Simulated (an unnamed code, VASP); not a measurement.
# Cross-check of Ni (Nickel) between VASP and the unnamed code

Aim: how closely do two programs agree when they are given the same cell, functional and k mesh?

Calculated with the unnamed code; plane waves, with VASP 6.6.1 beside it; relaxation of cell and atoms at PBE.

## (1) The structure

Symmetry: Fm-3m, No. 225, cubic system. Conventional cell: a = 3.524 Å, b = 3.524 Å, c = 3.524 Å, α = 90.00°, β = 90.00°, γ = 90.00°. Nearest to Ni lie 12 Ni at 2.49 Å.

## (2) VASP: relaxation of cell and atoms, PBE

The relaxed volume is the usual yardstick between codes: its relative difference is about their pressure difference at one cell divided by the bulk modulus.

Lines of VASP's logs that name or quote its potential files are left out.

File INCAR:

```
SYSTEM = Ni
PREC = Accurate
ENCUT = 520
EDIFF = 1E-06
NELM = 100
ISMEAR = -1
SIGMA = 0.05
LREAL = .FALSE.
ALGO = Normal
GGA = PE
NBANDS = 12
ISPIN = 2
MAGMOM = 0.58
LASPH = .TRUE.
LMAXMIX = 4
LORBIT = 11
LWAVE = .FALSE.
LCHARG = .FALSE.
KPAR = 4
IBRION = 2
NSW = 60
ISIF = 3
EDIFFG = -0.01
```

File POSCAR:

```
Ni
1.0
    0.0000000000      1.7619350000      1.7619350000
    1.7619350000      0.0000000000      1.7619350000
    1.7619350000      1.7619350000      0.0000000000
Ni
1
Direct
    0.0000000000      0.0000000000      0.0000000000
```

File KPOINTS:

```
Automatic mesh
0
Gamma
11 11 11
0 0 0
```

PAW data sets: Ni (PBE family, release 64).

The run is started by

```bash
mpirun -np 4 vasp_std
```

Numbers of over 12 decimals in the logs are rounded to 6 here.

What it wrote:

```text
[banner, memory and clock lines left out]
running    4 mpi-ranks, on    1 nodes
 distrk:  each k-point on    1 cores,    4 groups
 distr:  one band on    1 cores,    1 groups

 POSCAR found type information on POSCAR Ni
 POSCAR found :  1 types and       1 ions
 LDA part: xc-table for (Slater+PW92), standard interpolation
 POSCAR, INCAR and KPOINTS ok, starting setup
 FFT: planning ... GRIDC
 FFT: planning ... GRID_SOFT
 FFT: planning ... GRID
 WAVECAR not read
 entering main loop
       N       E                     dE             d eps       ncg     rms          rms(c)
DAV:   1     0.310866144105E+02    0.31087E+02   -0.45169E+03  2764   0.106E+03
DAV:   2    -0.528315813080E+01   -0.36370E+02   -0.34024E+02  2840   0.171E+02
DAV:   3    -0.649141638526E+01   -0.12083E+01   -0.11954E+01  3116   0.346E+01
DAV:   4    -0.650061580504E+01   -0.91994E-02   -0.91969E-02  3044   0.276E+00
DAV:   5    -0.650079541534E+01   -0.17961E-03   -0.17960E-03  3284   0.373E-01    0.983E+00
DAV:   6    -0.583438194986E+01    0.66641E+00   -0.14787E+01  3400   0.503E+01    0.604E+00
DAV:   7    -0.549709408105E+01    0.33729E+00   -0.26204E+00  3320   0.197E+01    0.188E+00
DAV:   8    -0.548073295559E+01    0.16361E-01   -0.24695E-02  3488   0.144E+00    0.908E-01
DAV:   9    -0.547848391340E+01    0.22490E-02   -0.15964E-03  4024   0.306E-01    0.247E-01
DAV:  10    -0.547796308556E+01    0.52083E-03   -0.74809E-04  3688   0.172E-01    0.508E-02
DAV:  11    -0.547796939596E+01   -0.63104E-05   -0.12249E-05  3088   0.409E-02    0.327E-02
DAV:  12    -0.547797027813E+01   -0.88217E-06   -0.16661E-06  2040   0.120E-02
   1 F= -.54779703E+01 E0= -.54708120E+01  d E =-.547797E+01  mag=     0.5767
 curvature:   0.00 expect dE= 0.000E+00 dE for cont linesearch  0.000E+00
 trial: gam= 0.00000 g(F)=  0.368E-61 g(S)=  0.103E-02 ort = 0.000E+00 (trialstep = 0.100E+01)
 search vector abs. value=  0.103E-02
 bond charge predicted
       N       E                     dE             d eps       ncg     rms          rms(c)
DAV:   1    -0.550526060080E+01   -0.27291E-01   -0.36529E-01  3376   0.846E+00    0.139E+00
DAV:   2    -0.548726234878E+01    0.17998E-01   -0.37195E-01  3372   0.750E+00    0.751E-01
DAV:   3    -0.547863963813E+01    0.86227E-02   -0.57115E-02  3324   0.305E+00    0.215E-01
DAV:   4    -0.547810865456E+01    0.53098E-03   -0.37537E-04  3060   0.131E-01    0.123E-01
DAV:   5    -0.547802941704E+01    0.79238E-04   -0.14780E-04  3672   0.726E-02    0.234E-02
DAV:   6    -0.547803155506E+01   -0.21380E-05   -0.37174E-06  2876   0.139E-02    0.117E-02
DAV:   7    -0.547803024695E+01    0.13081E-05   -0.11780E-06  1688   0.137E-02    0.148E-03
DAV:   8    -0.547803017694E+01    0.70005E-07   -0.18974E-08  1432   0.136E-03
   2 F= -.54780302E+01 E0= -.54710157E+01  d E =-.598988E-04  mag=     0.5755
 trial-energy change:   -0.000060  1 .order   -0.000035   -0.001028    0.000958
 step:   0.5364(harm=  0.5176)  dis= 0.00000  next Energy=    -5.478250 (dE=-0.280E-03)
 bond charge predicted
       N       E                     dE             d eps       ncg     rms          rms(c)
DAV:   1    -0.548412358444E+01   -0.60933E-02   -0.79015E-02  3380   0.397E+00    0.645E-01
DAV:   2    -0.548026506084E+01    0.38585E-02   -0.81306E-02  3372   0.344E+00    0.350E-01
DAV:   3    -0.547837989701E+01    0.18852E-02   -0.12431E-02  3324   0.143E+00    0.102E-01
DAV:   4    -0.547826336432E+01    0.11653E-03   -0.85334E-05  3064   0.619E-02    0.574E-02
DAV:   5    -0.547824857547E+01    0.14789E-04   -0.34538E-05  3680   0.351E-02    0.107E-02
DAV:   6    -0.547824972752E+01   -0.11520E-05   -0.18523E-07  1524   0.418E-03    0.555E-03
DAV:   7    -0.547825054109E+01   -0.81357E-06   -0.18630E-07  1396   0.636E-03
   3 F= -.54782505E+01 E0= -.54711690E+01  d E =-.280263E-03  mag=     0.5761
 curvature:  -0.26 expect dE=-0.169E-06 dE for cont linesearch -0.169E-06
 trial: gam= 0.00000 g(F)=  0.112E-62 g(S)=  0.654E-06 ort =-0.259E-04 (trialstep = 0.907E+00)
 search vector abs. value=  0.654E-06
 reached required accuracy - stopping structural energy minimisation
```

OUTCAR, selected parts (step 2):

```text
ion  position               nearest neighbor table
   1  0.000  0.000  0.000-

  LATTYP: Found a face centered cubic cell.
 ALAT       =     3.5238700000

 Subroutine GETGRP returns: Found 48 space group operations
 (whereof 48 operations were pure point group operations)

The static configuration has the point symmetry O_h .

 Found     56 irreducible k-points:

   k-points           NKPTS =     56   k-points in BZ     NKDIM =     56   number of bands    NBANDS=     12

   dimension x,y,z NGX =    20 NGY =   20 NGZ =   20
   dimension x,y,z NGXF=    40 NGYF=   40 NGZF=   40

   ENCUT  =  520.0 eV  38.22 Ry    6.18 a.u.   4.63  4.63  4.63*2*pi/ulx,y,z

   NELECT =      10.0000    total number of electrons

 k-points in reciprocal lattice and weights: Automatic mesh
   0.00000000  0.00000000  0.00000000       0.001
   0.09090909  0.00000000  0.00000000       0.006
   0.18181818  0.00000000  0.00000000       0.006
   0.27272727  0.00000000  0.00000000       0.006
   0.36363636  0.00000000  0.00000000       0.006
   0.45454545  0.00000000  0.00000000       0.006
   0.09090909  0.09090909  0.00000000       0.005
   0.18181818  0.09090909  0.00000000       0.018
   0.27272727  0.09090909  0.00000000       0.018
[...]
-0.36363636  0.45454545  0.18181818       0.018
  -0.27272727  0.45454545  0.18181818       0.018

 average (electrostatic) potential at core
       1 -81.9902

 E-fermi :   9.3816

 spin component 1
 k-point     1 :       0.0000    0.0000    0.0000
  band No.  band energies     occupation
    ...
      2       6.9851      1.00000
      3       6.9851      1.00000
      4       6.9851      1.00000
      5       8.1574      1.00000
      6       8.1574      1.00000
      7      33.1271      0.00000
      8      36.9985      0.00000
      9      36.9985      0.00000
     10      36.9985      0.00000
     11      39.9451      0.00000
    ...

 k-point     2 :       0.0909    0.0000    0.0000
  band No.  band energies     occupation
    ...
      2       6.9045      1.00000
      3       7.0541      1.00000
      4       7.0541      1.00000
      5       8.1298      1.00000
      6       8.1298      1.00000
      7      31.7474      0.00000
      8      34.5373      0.00000
      9      36.3396      0.00000
     10      36.3396      0.00000
     11      40.9445      0.00000
    ...

 k-point     3 :       0.1818    0.0000    0.0000
  band No.  band energies     occupation
    ...
      2       6.7291      1.00000
      3       7.1854      1.00000
      4       7.1854      1.00000
      5       8.1191      1.00000
      6       8.1191      1.00000
      7      27.3072      0.00000
      8      33.7773      0.00000
      9      35.3930      0.00000
     10      35.3930      0.00000
     11      41.1069      0.00000
    ...

 k-point     4 :       0.2727    0.0000    0.0000
  band No.  band energies     occupation
    ...
      2       6.6869      1.00000
      3       7.1990      1.00000
      4       7.1990      1.00000
      5       8.2861      1.00000
      6       8.2861      1.00000
      7      22.7231      0.00000
      8      33.0087      0.00000
      9      34.6944      0.00000
     10      34.6944      0.00000
     11      39.9276      0.00000
    ...

 k-point     5 :       0.3636    0.0000    0.0000
  band No.  band energies     occupation
    ...
      2       7.0965      1.00000
      3       7.0965      1.00000
      4       7.3252      1.00000
      5       8.5790      1.00000
      6       8.5790      1.00000
      7      18.6229      0.00000
      8      32.1860      0.00000
      9      34.2820      0.00000
     10      34.2820      0.00000
     11      38.1198      0.00000
    ...

 k-point     6 :       0.4545    0.0000    0.0000
  band No.  band energies     occupation
    ...
      2       7.0118      1.00000
      3       7.0118      1.00000
      4       8.7615      1.00000
      5       8.7890      0.99999
      6       8.7890      0.99999
      7      15.6011      0.00000
      8      31.6837      0.00000
      9      34.1104      0.00000
     10      34.1104      0.00000
     11      37.1028      0.00000
    ...

  Total        0.0021254      0.0021254      0.0021254      0.0000000      0.0000000     -0.0000000
  in kB        0.3133226      0.3133226      0.3133226      0.0000000      0.0000000     -0.0000000
  external PRESSURE =       0.3133226 kB  Pullay stress =       0.0000000 kB

  energy-cutoff  :      520.00
  volume of cell :       10.87
      direct lattice vectors                 reciprocal lattice vectors
     0.000000000  1.758092898  1.758092898    -0.284399078  0.284399078  0.284399078
     1.758092898  0.000000000  1.758092898     0.284399078 -0.284399078  0.284399078
     1.758092898  1.758092898  0.000000000     0.284399078  0.284399078 -0.284399078

 POSITION                                       TOTAL-FORCE (eV/Angst)
 -----------------------------------------------------------------------------------
      0.00000      0.00000      0.00000         0.000000     -0.000000      0.000000
 -----------------------------------------------------------------------------------
    total drift:                               -0.000000     -0.000000     -0.000000

  FREE ENERGIE OF THE ION-ELECTRON SYSTEM (eV)
  ---------------------------------------------------
  free  energy   TOTEN  =        -5.4782505411 eV

  energy  without entropy=       -5.4640875282  energy(sigma->0) =       -5.47116903

 reached required accuracy - stopping structural energy minimisation

 total charge
# of ion       s       p       d       tot
------------------------------------------
    1        0.497   0.498   8.317   9.312

 magnetization (x)
# of ion       s       p       d       tot
------------------------------------------
    1       -0.008  -0.026   0.623   0.589

[... 6 further parts left out ...]
```

CONTCAR:

```
Ni
   1.00000000000000
     0.0000000000000000    1.7580928984273323    1.7580928984273323
     1.7580928984273323    0.0000000000000000    1.7580928984273323
     1.7580928984273323    1.7580928984273323    0.0000000000000000
  Ni
     1
Direct
     0.0000000000000000    0.0000000000000000    0.0000000000000000
```

(Part 1 of 2 ends here.)

[Lines on the potential files, build, host, timing and source positions are cut from VASP's logs without a mark.]

[Logs are printed without paths, hosts, clocks, repeated set-up lines and the standing remarks that a program may print on its own settings, such as how far it seeks lower states.]

[Hosts, paths, dates, database ids (printed as entryN), source tags and the programs' standing remarks are cut or masked in the printed files.]
